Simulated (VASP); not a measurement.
# KCl (I4/mmm) in VASP: single point with LDA

Aim: the single point of KCl with LDA.

Program: VASP 6.6.1. These are calculated values, not measurements. Logs are shortened: lines on timing, memory, paths and dates and some standing lists are left out, and cuts for length are marked.

## 1. The cell of the first run

The structure is tetragonal, space group I4/mmm (No. 139). The conventional cell has a = 4.569 Å, b = 4.569 Å, c = 6.192 Å, α = 90.00°, β = 90.00°, γ = 90.00°. K (site symmetry 4/mmm) has 6 Cl at 3.10 to 3.23 Å within 4.1 Å. Within 4.1 Å of Cl (site symmetry 4/mmm) lie 6 K at 3.10 to 3.23 Å.

## 2. Single point, LDA

INCAR

```
SYSTEM = KCl
PREC = Accurate
ENCUT = 520
EDIFF = 1E-6
ISMEAR = -1
SIGMA = 0.02
LREAL = .False.
LASPH = .True.
NELM = 80
ALGO = Normal
ISIF = 2
LWAVE = .False.
LCHARG = .True.
GGA = CA
LELF = .True.
LVHAR = .True.
NBANDS = 24
```

KPOINTS

```
regular mesh
0
Gamma
  8 8 6
  0 0 0
```

POSCAR

```
KCl
1.0
    4.5693240200      0.0000000000      0.0000000000
    0.0000000000      4.5693240200      0.0000000000
    0.0000000000      0.0000000000      6.1915040000
K Cl
2 2
Direct
    0.0000000000      0.0000000000      0.0000000000
    0.5000000000      0.5000000000      0.5000000000
    0.5000000000      0.5000000000      0.0000000000
    0.0000000000      0.0000000000      0.5000000000
```

Potentials or basis: VASP PAW LDA potentials, release 64 (K_sv, Cl).

Started as:

```console
> cat potpaw_LDA.64/K_sv/POTCAR potpaw_LDA.64/Cl/POTCAR > POTCAR
> mpirun -np 1 vasp_std > vasp.out
```

OUTCAR:

```text
SYSTEM = KCl
   PREC = Accurate
   ENCUT = 520
   EDIFF = 1E-6
   ISMEAR = -1
   LREAL = .False.
   LASPH = .True.
   NELM = 80
   ISIF = 2
   GGA = CA

 ion  position               nearest neighbor table
   1  0.000  0.000  0.000-   4 3.10   4 3.10   3 3.23   3 3.23   3 3.23   3 3.23
   2  0.500  0.500  0.500-   3 3.10   3 3.10   4 3.23   4 3.23   4 3.23   4 3.23
   3  0.500  0.500  0.000-   2 3.10   2 3.10   1 3.23   1 3.23   1 3.23   1 3.23
   4  0.000  0.000  0.500-   1 3.10   1 3.10   2 3.23   2 3.23   2 3.23   2 3.23

  LATTYP: Found a simple tetragonal cell.
 ALAT       =     4.5693240200
 C/A-ratio  =     1.3550153092

  Lattice vectors:

 A1 = (   4.5693240200,   0.0000000000,   0.0000000000)
 A2 = (   0.0000000000,   4.5693240200,   0.0000000000)
 A3 = (   0.0000000000,   0.0000000000,   6.1915040000)

Analysis of symmetry for initial positions (statically):
=====================================================================
 Subroutine PRICEL returns following result:

  LATTYP: Found a body centered tetragonal cell.
 ALAT       =     4.5693240200
 C/A-ratio  =     1.3550153092

  Lattice vectors:

 A1 = (  -2.2846620100,  -2.2846620100,  -3.0957520000)
 A2 = (   2.2846620100,   2.2846620100,  -3.0957520000)
 A3 = (   2.2846620100,  -2.2846620100,   3.0957520000)

   2 primitive cells build up your supercell.

 Routine SETGRP: Setting up the symmetry group for a
 simple tetragonal supercell.

 Subroutine GETGRP returns: Found 16 space group operations
 (whereof 16 operations were pure point group operations)
 out of a pool of 16 trial point group operations.

The static configuration has the point symmetry D_4h.

Analysis of symmetry for dynamics (positions and initial velocities):
=====================================================================
 Subroutine PRICEL returns following result:

  LATTYP: Found a body centered tetragonal cell.
 ALAT       =     4.5693240200
 C/A-ratio  =     1.3550153092

  Lattice vectors:

 A1 = (  -2.2846620100,  -2.2846620100,  -3.0957520000)
 A2 = (   2.2846620100,   2.2846620100,  -3.0957520000)
 A3 = (   2.2846620100,  -2.2846620100,   3.0957520000)

   2 primitive cells build up your supercell.

 Routine SETGRP: Setting up the symmetry group for a
 simple tetragonal supercell.

 Subroutine GETGRP returns: Found 16 space group operations
 (whereof 16 operations were pure point group operations)
 out of a pool of 16 trial point group operations.

The dynamic configuration has the point symmetry D_4h.

 Subroutine INISYM returns: Found 16 space group operations
 (whereof 16 operations are pure point group operations),
 and found     2 'primitive' translations

----------------------------------------------------------------------------------------

                                     Primitive cell

  volume of cell :      64.6353

  direct lattice vectors                    reciprocal lattice vectors
    -2.284662010 -2.284662010 -3.095752000    -0.000000000 -0.218850752 -0.161511646
     2.284662010  2.284662010 -3.095752000     0.218850752  0.000000000 -0.161511646
     2.284662010 -2.284662010  3.095752000     0.218850752 -0.218850752  0.000000000

  length of vectors
     4.474711325  4.474711325  4.474711325     0.271995705  0.271995705  0.309501702

  position of ions in fractional coordinates (direct lattice)
     0.000000000  0.000000000  0.000000000
     0.500000000  0.500000000  0.000000000

  ion indices of the primitive-cell ions
   primitive index   ion index
                 1           1
                 2           4

----------------------------------------------------------------------------------------

 KPOINTS: regular mesh

Automatic generation of k-mesh.
 Grid dimensions read from file:
 generate k-points for:    8    8    6

 Generating k-lattice:

  Cartesian coordinates                     Fractional coordinates (reciprocal lattice)
     0.027356344  0.000000000  0.000000000     0.125000000  0.000000000  0.000000000
     0.000000000  0.027356344  0.000000000     0.000000000  0.125000000  0.000000000
     0.000000000  0.000000000  0.026918608     0.000000000  0.000000000  0.166666667

  Length of vectors
     0.027356344  0.027356344  0.026918608

  Shift w.r.t. Gamma in fractional coordinates (k-lattice)
     0.000000000  0.000000000  0.000000000

 Subroutine IBZKPT returns following result:
 ===========================================

 Found     60 irreducible k-points:

 Following reciprocal coordinates:
            Coordinates               Weight
  0.000000  0.000000  0.000000      1.000000
  0.125000  0.000000  0.000000      4.000000
  0.250000  0.000000  0.000000      4.000000
  0.375000  0.000000  0.000000      4.000000
  0.500000  0.000000  0.000000      2.000000
  0.125000  0.125000  0.000000      4.000000
[... 16 lines left out ...]
  0.375000  0.125000  0.166667     16.000000
  0.500000  0.125000  0.166667      8.000000
 [... further k-points ...]
   k-points           NKPTS =     60   k-points in BZ     NKDIM =     60   number of bands    NBANDS=     24
   number of dos      NEDOS =    301   number of ions     NIONS =      4
   total plane-waves  NPLWV =  62208
   dimension x,y,z NGX =    36 NGY =   36 NGZ =   48
   dimension x,y,z NGXF=    72 NGYF=   72 NGZF=   96
   ions per type =               2   2
   NGX,Y,Z   is equivalent  to a cutoff of  13.10, 13.10, 12.89 a.u.
   NGXF,Y,Z  is equivalent  to a cutoff of  26.20, 26.20, 25.78 a.u.
 SYSTEM =  KCl
   PREC   = accura    normal or accurate (medium, high low for compatibility)
   ISTART =      0    job   : 0-new  1-cont  2-samecut
   ICHARG =      2    charge: 1-file 2-atom 10-const
   ISPIN  =      1    spin polarized calculation?
   LNONCOLLINEAR =      F non collinear calculations
   LSORBIT =      F    spin-orbit coupling
   LASPH  =      T    aspherical Exc in radial PAW
   ENCUT  =  520.0 eV  38.22 Ry    6.18 a.u.   8.50  8.50 11.51*2*pi/ulx,y,z
   NELM   =     80;   NELMIN=  2; NELMDL= -5     # of ELM steps
   EDIFF  = 0.1E-05   stopping-criterion for ELM
   LREAL  =      F    real-space projection
   EDIFFG = 0.1E-04   stopping-criterion for IOM
   NSW    =      0    number of steps for IOM
   IBRION =     -1    ionic relax: 0-MD 1-quasi-New 2-CG
   NFREE  =      0    steps in history (QN), initial steepest desc. (CG)
   ISIF   =      2    stress and relaxation
   ISYM   =      2    0-nonsym 1-usesym 2-fastsym
   POTIM  = 0.5000    time-step for ionic-motion
   TEBEG  =    0.0;   TEEND  =   0.0 temperature during run
   PSTRESS=    0.0 pullay stress
   NELECT =      32.0000    total number of electrons
   NUPDOWN=      -1.0000    fix difference up-down
   EMIN   =  10.00;   EMAX   =-10.00  energy-range for DOS
   EFERMI =   0.00;   METHOD = LEGACY
   ISMEAR =    -1;   SIGMA  =   0.02  broadening in eV -4-tet -1-fermi 0-gaus
   EFERMI_NEDOS =   21; number of points for ismear=-14 and -15
   IALGO  =     38    algorithm
   IMIX   =      4    mixing-type and parameters
     AMIX     =   0.40;   BMIX     =  1.00
     AMIX_MAG =   1.60;   BMIX_MAG =  1.00
  volume/ion in A,a.u.               =      32.32       218.09
  Fermi-wavevector in a.u.,A,eV,Ry     =   1.027917  1.942482 14.376103  1.056614
  Thomas-Fermi vector in A             =   2.161887
   LORBIT       =      0    0 simple, 1 ext, 2 COOP (PROOUT), +10 PAW based schemes
   GGA     = CA    functional components
   LHFCALC =     F    Hartree Fock is set to
   AEXX    =    0.0000 exact exchange contribution
   IVDW    =     0    specifies the selected vdW correction
   LEPSILON=     F    determine dielectric tensor
   LRPA    =     F    only Hartree local field effects (RPA)
 non-spin polarized calculation
  energy-cutoff  :      520.00
  volume of cell :      129.27
 maximum number of plane-waves:      3509
 NGX is ok and might be reduce to    36
   NGX = 17   NGY = 17   NGZ = 23

 number of electron      32.0000010 magnetization

 Free energy of the ion-electron system (eV)
  ---------------------------------------------------
  ext. energy  EPLUGINS =         0.00000000
  ---------------------------------------------------
  free energy    TOTEN  =       -14.66592225 eV

  energy without entropy =      -14.66592225  energy(sigma->0) =      -14.66592225

 E-fermi :  -1.7069     XC(G=0):  -7.9568

 val. band max:       -2.2106945257   @ k =   0.0000   0.0000   0.0000
 cond. band min:       2.3984306632   @ k =   0.0000   0.0000   0.0000
 fundamental gap:      4.6091251889
 Fermi energy:        -1.7069166864

 k-point     1 :       0.0000    0.0000    0.0000
  band No.  band energies     occupation
      1     -29.1414      2.00000
      2     -29.1275      2.00000
      3     -14.2142      2.00000
      4     -14.1113      2.00000
      5     -12.9802      2.00000
      6     -12.8988      2.00000
[... 16 lines left out ...]
     23       6.6418      0.00000
     24       6.8716      0.00000

 k-point     2 :       0.1250    0.0000    0.0000
  band No.  band energies     occupation
      1     -29.1405      2.00000
      2     -29.1276      2.00000
      3     -14.2292      2.00000
      4     -14.1362      2.00000
      5     -12.9740      2.00000
      6     -12.8945      2.00000
[... 16 lines left out ...]
     23       6.8063      0.00000
     24       6.9679      0.00000

 k-point     3 :       0.2500    0.0000    0.0000
  band No.  band energies     occupation
      1     -29.1380      2.00000
      2     -29.1281      2.00000
      3     -14.2624      2.00000
      4     -14.1945      2.00000
      5     -12.9567      2.00000
      6     -12.8830      2.00000
[... 16 lines left out ...]
     23       6.7131      0.00000
     24       7.1758      0.00000
[... 514 lines left out ...]
 k-point    23 :       0.3750    0.1250    0.1667
  band No.  band energies     occupation
      1     -29.1338      2.00000
      2     -29.1296      2.00000
      3     -14.3000      2.00000
      4     -14.2720      2.00000
      5     -12.9051      2.00000
      6     -12.8809      2.00000
[... 16 lines left out ...]
     23       7.4728      0.00000
     24       7.5337      0.00000

 k-point    24 :       0.5000    0.1250    0.1667
  band No.  band energies     occupation
      1     -29.1313      2.00000
      2     -29.1313      2.00000
      3     -14.2973      2.00000
      4     -14.2973      2.00000
      5     -12.8848      2.00000
      6     -12.8848      2.00000
[... 16 lines left out ...]
     23       7.5689      0.00000
     24       7.5689      0.00000

 [... further k-points ...]

------------------------ aborting loop because EDIFF is reached ----------------------------------------

  FORCE on cell =-STRESS in cart. coord.  units (eV):
  Direction    XX          YY          ZZ          XY          YZ          ZX
  --------------------------------------------------------------------------------------
  -------------------------------------------------------------------------------------
  Total       -2.1462293     -2.1462293     -1.2610929      0.0000000      0.0000000     -0.0000000
  in kB      -26.6003058    -26.6003058    -15.6299507      0.0000000      0.0000000     -0.0000000
  external PRESSURE =     -22.9435207 kB  Pullay stress =       0.0000000 kB

 VOLUME and BASIS-vectors are now :
 -----------------------------------------------------------------------------
  energy-cutoff  :      520.00
  volume of cell :      129.27
      direct lattice vectors                 reciprocal lattice vectors
     4.569324020  0.000000000  0.000000000     0.218850752  0.000000000  0.000000000
     0.000000000  4.569324020  0.000000000     0.000000000  0.218850752  0.000000000
     0.000000000  0.000000000  6.191504000     0.000000000  0.000000000  0.161511646

 POSITION                                       TOTAL-FORCE (eV/Angst)
 -----------------------------------------------------------------------------------
      0.00000      0.00000      0.00000        -0.000000     -0.000000      0.000000
      2.28466      2.28466      3.09575         0.000000      0.000000     -0.000000
      2.28466      2.28466      0.00000         0.000000      0.000000      0.000000
      0.00000      0.00000      3.09575        -0.000000     -0.000000      0.000000
 -----------------------------------------------------------------------------------
    total drift:                                0.000000      0.000000      0.000000

  FREE ENERGIE OF THE ION-ELECTRON SYSTEM (eV)
  ---------------------------------------------------
  free  energy   TOTEN  =       -14.6659222511 eV

  energy  without entropy=      -14.6659222511  energy(sigma->0) =      -14.66592225
```

Run time: 99 s. Hardware: 1 thread of Intel Xeon Platinum 8488C (Sapphire Rapids), shared host; peak memory 0.29 GiB.

What came out:

- Free energy: -14.6659 eV
- Pressure: -2.3 GPa
- Band gap on the k mesh: 4.61 eV

A k mesh can miss the band edges. LDA gaps usually lie below the measured ones, often by a third to a half.
